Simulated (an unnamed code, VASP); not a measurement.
# Cross-check of AlAs between VASP and the unnamed code, part 2 of 2

Wanted: the spread between two codes on one cell, functional and k mesh.  The cell is a member of a volume series, scaled by 0.985 from a relaxed one, so a pressure remains.

VASP 6.6.1 and the unnamed code.

So far: Starting point; VASP: single point, HSE06.

### Step 3. The unnamed code: single point, HSE06

Level of this step: the unnamed code beside VASP: Kohn-Sham DFT, plane waves, HSE06 (unnamed code).

The unnamed code runs on its default PAW (the set named soft_2) files.

The same cell, functional, mesh and smearing now go to the unnamed code, which takes its cutoff from its data sets.

Input file input.yaml:

```yaml
crystal:
  lattice:
    - [0.0, 2.82723642, 2.82723642]
    - [2.82723642, 0.0, 2.82723642]
    - [2.82723642, 2.82723642, 0.0]
  atoms:
    - { symbol: As, position: [0.75, 0.75, 0.75] }
    - { symbol: Al, position: [0.0, 0.0, 0.0] }
hamiltonian:
  xc: { exchange: pbe, correlation: pbe, exx: { coeff: 0.25, omega: 0.2 } }
  pseudopotentials: { kind: paw }
kpoints:
  mp_grid: { grid: [4, 4, 4] }
scf:
  occupations: { method: gaussian, width: 0.03 }
  n_extra_bands: 4
output:
  forces: true
  stress: true
  eigenvalues: true
```

On the command line:

```
> dft run input.yaml --threads 4 --pin off --max-ram 9216MiB --backend cpu --events-out ev --progress --plain --runs-dir out
```

Numbers of over 12 decimals in the logs are rounded to 6 here.

Output:

```text
Warning: output.stress: scf.convergence.dr2_threshold = 1e-7 eV (the SCF's general default) is looser than the 2e-10 eV advised for a printed stress (1e-10 eV for each atom of the cell: 2). What an SCF threshold leaves in a stress goes as its square root, and in the free energy as the threshold itself, and one threshold admits the most on a small cell: [figures from the program's tests cut] Set scf.convergence.dr2_threshold to 2e-10 eV or tighter. The threshold is an SCF's pass mark: one that does not reach it within its budget of iterations ends unconverged, or closes short of it on a stop that the run arms, and scf.convergence.dr2_threshold's page says what that costs each kind of run
Warning: output.stress: scf.exx.energy_threshold = 1e-6 eV is looser than the 2e-8 eV advised for a stress under a hybrid functional (1e-8 eV for each atom of the cell: 2). Every SCF of the exchange loop can meet its threshold on dr2 while the loop round them stops early: no threshold on dr2 bounds what that leaves in the stress. Set scf.exx.energy_threshold to 2e-8 eV or tighter. The threshold is the loop's pass mark: a loop that does not reach it within its budget of cycles ends unconverged, and scf.exx.energy_threshold's page has the law
scf.n_extra_bands = 4 over 9 filled bands (N_el = 18.0): the run solves 13 bands
Engine: dft, aarch64-unknown-linux-gnu
Pseudopotentials: kind: paw
Pseudopotential: As, paw, valence charge 15, recommended cutoff 420 eV (normal), As.paw
Pseudopotential: Al, paw, valence charge 3, recommended cutoff 420 eV (normal), Al.paw
Functional definition: unnamed
  parameter a_1 = 0.25
  parameter omega_1 = 0.2/angstrom
  exchange = pbe_x + (-a_1)*pbe_x_sr(omega_1) + a_1*exact_x_sr(omega_1)
  correlation = pbe_c
Crystal: 2 atoms, lattice volume = 45.198 Å³
Basis set: ecut = 420 eV, 893 PW (Γ), exchange–correlation on 54×54×54 points (8 copies of the dense FFT grid, shifted against one another)
Bands: 13, of which v1, the nominal top of the filled ones, is band 9 counted from 1 (8 counted from 0)
Symmetry: 24 space group operations
Space group: F-43m (ITA 216), of the structure as read, at distance tolerance 3.6e-5 Å
k-points: 8 of 64 (time reversal used)
Non-local potential: As, projectors of the file, l = 0: 2, l = 1: 2, l = 2: 3, l = 3: 1
Non-local potential: Al, projectors of the file, l = 0: 2, l = 1: 2, l = 2: 1
PAW form: soft (Blöchl's): semilocal exchange-correlation on the pseudo side does not see the compensation charge
PAW frozen core: As, regenerated for the run's functional, and the local potential with it (the file was generated under x = pbe(κ = 0.804, μ = 0.219515), c = pbe(β = 0.066725))
PAW frozen core: Al, regenerated for the run's functional, and the local potential with it (the file was generated under x = pbe(κ = 0.804, μ = 0.219515), c = pbe(β = 0.066725))
PAW one-centre angular grid: As, 590 points (default); XC on 64 Gauss nodes
PAW one-centre angular grid: Al, 110 points (default); XC on 64 Gauss nodes
Initial density: superposition of atomic densities (neutral atoms: chi_scale 0, normalization atom), corrected by the library's trained network
Initial wavefunctions: pseudopotential atomic-orbital guess
Functional: x = pbe(κ = 0.804, μ = 0.219515), c = pbe(β = 0.066725), warm-up for x = pbe(κ = 0.804, μ = 0.219515) + 0.25 (exact − pbe) at short range (hse, ω = 0.2 Å⁻¹), c = pbe(β = 0.066725)
SCF iter   1: F=—  HF=-5394.481464 eV  |F-HF|=—  |Δ(HF+E_count)|=         —  Δρ=7.35e-4  dr2=1.44e-4  ethr=1.77e-3  ⟨swp⟩=2.0  Hψ=648  notcnv=0
preconditioner: auto → none  [insulator: Δε(μ)=1.413 eV  Ē_g=9.853 eV  σ=0.030 eV  W_gap=1.00  n_scr=14 (ndim 8)  ℏωp=15.6 eV  f_vac=0.006  D(μ)=0.00/eV (n_scr^D=0)]
SCF iter   2: F=-5394.481553 eV  HF=-5394.481512 eV  |F-HF|=4.03e-5  |Δ(HF+E_count)|=   4.86e-5  Δρ=3.25e-4  dr2=2.43e-5  ethr=7.99e-7  ⟨swp⟩=3.5  Hψ=260  notcnv=0  defer=1
SCF 1 stopped early in 2 iterations: F = -5394.481553 eV  dr2 = 2.43e-5
  greatest PAW one-centre occupation: 0.999 electrons in one spin orbital (limit 2), on the As atom at site 0 (counted from 0), in its partial waves of l = 2
Initial density: handed on by an earlier stage of this run
Initial wavefunctions: those handed on with the density
Functional: x = pbe(κ = 0.804, μ = 0.219515) + 0.25 (exact − pbe) at short range (hse, ω = 0.2 Å⁻¹), c = pbe(β = 0.066725)
Exchange kernel: α = 0.2500, screened, ω = 0.2000 Å⁻¹, Wigner–Seitz truncation, v(0) = 1102.7065 eV·Å³, q-mesh 4×4×4, nearest image of the exchange supercell L = 15.99 Å, pair-density grid 15×15×15, without the augmentation charges, whose exchange is taken in its separable form by FFT convolution over the k-point mesh (sized by the pseudopotential files, 24×24×24 at the most), smooth part of the exact exchange by density-matrix convolution
Frozen-core exchange: fock
SCF iter   1: F=—  HF=-5396.234053 eV  |F-HF|=—  |Δ(HF+E_count)|=         —  Δρ=4.31e-3  dr2=5.68e-3  ethr=1.35e-6  ⟨swp⟩=6.5  Hψ=538  notcnv=0
preconditioner: auto → none  [insulator: Δε(μ)=2.089 eV  Ē_g=11.230 eV  σ=0.030 eV  W_gap=1.00  n_scr=14 (ndim 8)  ℏωp=15.6 eV  f_vac=0.006  D(μ)=0.00/eV (n_scr^D=0)]
SCF iter   2: F=—  HF=-5396.226287 eV  |F-HF|=—  |Δ(HF+E_count)|=   7.77e-3  Δρ=2.09e-3  dr2=1.36e-3  ethr=1.35e-6  ⟨swp⟩=4.0  Hψ=381  notcnv=0
SCF iter   3: F=—  HF=-5396.226077 eV  |F-HF|=—  |Δ(HF+E_count)|=   2.11e-4  Δρ=9.22e-4  dr2=4.09e-4  ethr=1.35e-6  ⟨swp⟩=3.1  Hψ=206  notcnv=0
SCF iter   4: F=—  HF=-5396.229834 eV  |F-HF|=—  |Δ(HF+E_count)|=   3.76e-3  Δρ=7.10e-4  dr2=8.50e-5  ethr=7.64e-7  ⟨swp⟩=4.1  Hψ=328  notcnv=0
iter 5 solved again at ethr=4.29e-8 eV; its pass at ethr=4.57e-7 eV (dr2=7.71e-6 eV) is discarded
SCF iter   5: F=—  HF=-5396.229792 eV  |F-HF|=—  |Δ(HF+E_count)|=   4.18e-5  Δρ=2.14e-4  dr2=1.04e-5  ethr=4.29e-8  ⟨swp⟩=2.0  Hψ=403  notcnv=0
SCF iter   6: F=-5396.229788 eV  HF=-5396.229788 eV  |F-HF|=1.69e-7  |Δ(HF+E_count)|=   4.24e-6  Δρ=3.55e-5  dr2=3.95e-6  ethr=4.24e-8  ⟨swp⟩=3.0  Hψ=218  notcnv=0
SCF 2 stopped early in 6 iterations: F = -5396.229788 eV  dr2 = 3.95e-6
hybrid outer 1: dexx = +4.307e-3 eV, tail = 4.75e-5 eV
Exchange kernel: α = 0.2500, screened, ω = 0.2000 Å⁻¹, Wigner–Seitz truncation, v(0) = 1102.7065 eV·Å³, q-mesh 4×4×4, nearest image of the exchange supercell L = 15.99 Å, pair-density grid 15×15×15, without the augmentation charges, whose exchange is taken in its separable form by FFT convolution over the k-point mesh (sized by the pseudopotential files, 24×24×24 at the most), smooth part of the exact exchange by density-matrix convolution
Frozen-core exchange: fock
SCF iter   1: F=—  HF=-5396.230051 eV  |F-HF|=—  |Δ(HF+E_count)|=         —  Δρ=7.66e-5  dr2=1.37e-6  ethr=1.32e-6  ⟨swp⟩=3.9  Hψ=249  notcnv=0
preconditioner: auto → none  [insulator: Δε(μ)=2.101 eV  Ē_g=11.226 eV  σ=0.030 eV  W_gap=1.00  n_scr=14 (ndim 8)  ℏωp=15.6 eV  f_vac=0.009  D(μ)=0.00/eV (n_scr^D=0)]
SCF iter   2: F=—  HF=-5396.230052 eV  |F-HF|=—  |Δ(HF+E_count)|=   2.60e-7  Δρ=1.18e-5  dr2=1.49e-7  ethr=6.19e-9  ⟨swp⟩=4.0  Hψ=297  notcnv=0
SCF iter   3: F=—  HF=-5396.230053 eV  |F-HF|=—  |Δ(HF+E_count)|=   1.22e-6  Δρ=1.28e-5  dr2=4.99e-8  ethr=1.24e-10  ⟨swp⟩=4.2  Hψ=340  notcnv=0
SCF iter   4: F=-5396.230053 eV  HF=-5396.230053 eV  |F-HF|=3.17e-10  |Δ(HF+E_count)|=   1.46e-8  Δρ=8.63e-7  dr2=3.18e-9  ethr=1.24e-10  ⟨swp⟩=3.0  Hψ=208  notcnv=0
SCF 3 converged in 4 iterations: F = -5396.230053 eV  dr2 = 3.18e-9
  Residual-converged pass: ⟨swp⟩=3.0  Hψ=238  notcnv=0  max |occ|·‖R‖ = 2.3e-6 eV (tolerance 2.4e-6 eV)  dr2=3.11e-9  dr2_onsite=1.53e-11  max |Δocc| = 0.0e0
hybrid outer 2: dexx = +1.431e-6 eV, tail = 2.80e-8 eV, Δε = 3.00e-3 eV (about 1.11e-4 eV left of the loop's levels)
hybrid SCF converged: 2 outer / 10 inner (+2 warm-up), last move |dexx| = 1.43e-6 eV, tail = 2.80e-8 eV
Stability not checked: this state was not tested for a lower state beside it, because the functional holds exact exchange (a hybrid, or Hartree-Fock), whose exchange loop this test does not read (fock_operator; see scf.lower_state_search)
Free energy (F): -5396.230053 eV
Frozen-core exchange: fock
Harris-Foulkes:  -5396.230053 eV  (|F-HF|=3.17e-10)
Internal energy: -5396.230053 eV  (E = F + TS)
E sigma→0 (E₀):  -5396.230053 eV
Fermi energy:    7.014024 eV
--- Per-component energies (eV) ---
  E_band       = -310.096328
  E_kinetic    = 126.656575
  E_local      = -2112.748078  (includes V_loc(G=0)·N_el)
  E_nonlocal   = -660.955116
  E_hartree    = 1132.158819
  E_xc         = -96.588179
  E_vxc        = -87.698374  (∫ρ·V_xc dr)
  E_exx        = -65.276368  (= α·E_x^exact, valence–valence)
  E_paw        = -2260.707025  (= ΣΔE_a)
  E_vpaw       = 290.882085  (= ΣTr[D̂ρ^β])
  E_aug_tail   = 0.000006  (compensation charges beyond the density's cutoff)
  E_ewald      = -1457.965649
  E_core_change = -0.805040  (= ΣΔE_core)
  E_smearing   = -0.000000  (= −TS)
  E_closure    = 0.000002  (closes the sum)
  Σ components = -5396.230053   (vs F -5396.230053, Δ=-9.09e-13)
--- Forces (eV/Å), atoms counted from 1 ---
  atom   1  As     0.00000000     0.00000000     0.00000000
  atom   2  Al    -0.00000000     0.00000000     0.00000000
  max |Σ_I F_I| component: 1.83e-16 eV/Å
--- Stress (GPa, compression-positive) ---
        1.437400       0.000000      -0.000000
        0.000000       1.437400       0.000000
       -0.000000       0.000000       1.437400
  P = ⅓ Tr σ = 1.4374 GPa (14.374 kbar)
--- Band table (eV; the first three rows and the last of 8) ---
  k-point 0: bands = [... 5 lower, -7.0961, 5.9634, 5.9634, 5.9634, 8.9999, 11.1521, 11.1521, 11.1521]
  k-point 1: bands = [... 5 lower, -6.4454, 2.3246, 5.4475, 5.4475, 9.4670, 11.8112, 11.8112, 13.4885]
  k-point 2: bands = [... 5 lower, -5.4821, -0.1602, 5.0624, 5.0624, 8.9507, 11.5309, 11.5309, 14.6905]
  k-point 7: bands = [... 5 lower, -4.8137, 0.3856, 2.5024, 2.9154, 11.0796, 12.6637, 12.7184, 12.9175]
```

Elapsed: 5.1 s, on 4 threads of Arm Neoverse V1, shared host; peak memory 0.62 GiB.

Reading the cycles: dr2 is the Hartree energy of the density residual (eV), the measure of convergence; HF is the Harris–Foulkes estimate of the energy, which meets the free energy F at convergence.

The run ends at a pressure of 1.44 GPa.

### Step 4. Differences

Known differences besides the PAW data sets themselves: exact exchange at q = 0 is treated differently, which shows on coarse meshes; VASP keeps PBE cores, the unnamed code makes them for the functional; the data sets hold 18 valence electrons in the unnamed code (default PAW (the set named soft_2) files) and 8 in VASP; the cutoff is 420 eV in the unnamed code and 450 eV in VASP; VASP takes a coarser grid for exact exchange (PRECFOCK = Fast). Total energies have different zeros and are not compared.

Compared:

```
              quantity  unnamed  VASP  difference
        pressure (GPa)    1.44   1.19       +0.24
gap on the k mesh (eV)   2.101  2.112      -0.011
```

### Step 5. Outcome

```json
{
 "difference in gap on the k mesh (single point, HSE06, volume scaled by 0.985)": "-0.011 eV"
}
```

**Reading.** The difference in gap on the k mesh is -0.011 eV (single point, HSE06), within the 0.08 eV picked in this series as the mark of a large difference. How closely two codes agree says nothing of how well the functional describes the real material.

[Lines on the potential files, build, host, timing and source positions are cut from VASP's logs without a mark.]

[Logs are printed without paths, hosts, clocks, repeated set-up lines and the standing remarks that a program may print on its own settings, such as how far it seeks lower states.]

[Hosts, paths, dates, database ids (printed as entryN), source tags and the programs' standing remarks are cut or masked in the printed files.]
